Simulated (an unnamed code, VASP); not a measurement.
Ni3GeC in VASP and in the unnamed code

```
CELL_PARAMETERS angstrom
3.80871 0.00000 0.00000
0.00000 3.80871 0.00000
0.00000 0.00000 3.80871
ATOMIC_POSITIONS crystal
Ge 0.01295 0.00077 0.99214
Ni 0.50410 0.00044 0.49617
Ni 0.48684 0.50683 0.00462
Ni 0.99991 0.49171 0.49156
C 0.49650 0.49074 0.50670
```

Change from the starting cell: atoms moved at random, drawn with an rms of 0.05 Å.

Alike in both runs: task single point; functional PBE; k mesh 7 × 7 × 7; occupations fermi-dirac, width 0.05 eV; collinear spin, ferromagnetic start.

```csv
,VASP,unnamed code
version,VASP 6.6.1,unnamed code
potentials or method,"VASP PAW PBE potentials, release 64 (Ge_d, Ni, C)",unnamed-code PAW
plane-wave cutoff (eV),520,420
valence electrons in the cell,48,72
```

The unnamed code gave:

| Property | Result |
| --- | --- |
| gap on the k mesh at the Fermi level (eV) | none |
| pressure (GPa) | 0.9 |
| largest component of the traceless stress (GPa) | 0.19 |
| rms of the force components (eV/Å) | 0.193 |
| net moment per atom (μB) | 0.00 |

Question: Estimate VASP's values.

Answer: gap on the k mesh at the Fermi level (eV): none; pressure (GPa): 1.0; largest component of the traceless stress (GPa): 0.18; rms of the force components (eV/Å): 0.199; net moment per atom (μB): 0.00.

Atom by atom the forces differ by 0.006 eV/Å (rms over components). A gap of «none» marks a metal or a gap that the smearing closes. The two sets of potentials don't hold the same shells in valence.

Caveats: the starting moments weren't kept (unnamed code).

Time and hardware:

|  | VASP | unnamed code |
| --- | --- | --- |
| wall time | not given | 148 s |
| run on | 1 core | 2 threads |
| processor | AMD EPYC 7R43 (Zen 3) | Intel Xeon at 2.5 GHz (Skylake/Cascade Lake) |
| launch command | `mpirun -np 1 vasp_std > vasp.out` | `dft run input.yaml --threads 2 --pin off --max-ram 5120MiB --backend cpu --events-out ev --progress --plain --runs-dir out` |

Each time is that of a single run on a host shared with other jobs, which can slow it. A time includes anything else that the run computed. The unnamed code was a development build.
